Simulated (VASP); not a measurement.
**TiCo (CsCl type): computed properties**

All values below come from PBE GGA, VASP's PBE PAW potentials (set 64) (plane waves; VASP).

* **space group**: Pm-3m (221)
* **cell**: a = b = c = 2.966 Å, α = β = γ = 90.00°
* **volume per atom**: 13.04 Å^3/atom
* **band gap (over mesh and band path)**: none (metal, semimetal or under 0.01 eV)
* **Hill bulk modulus**: 179 GPa
* **density**: 6.80 g/cm³
* **optical Γ-point spectrum**: 214 (×3) cm⁻¹
* **C44**: 61.2 GPa

Space group Pm-3m (No. 221); a = b = c = 2.966 Å, α = β = γ = 90.00°

| atom | site | symmetry | x | y | z |
|---|---|---|---|---|---|
| Ti | 1a | m-3m | 0.0000 | 0.0000 | 0.0000 |
| Co | 1b | m-3m | 0.5000 | 0.5000 | 0.5000 |

Measured: a 2.995 Å (computed value off by -1.0 %), as given by Yamada et al., (2019), arXiv:1910.09660. The calculation is for a static lattice, while the measured a holds thermal and zero-point effects, which are part of the difference. Finite-difference elastic constants of metals are sensitive to mesh and smearing; shear constants can be off by tens of GPa.

The compound is TiCo in the CsCl type structure. It was relaxed first. Symmetry was kept, so distortions that lower it aren't found. The run is not spin-polarised, so no magnetic state was tried. The electron count is odd and the run is not spin-polarised, which forces a metal.
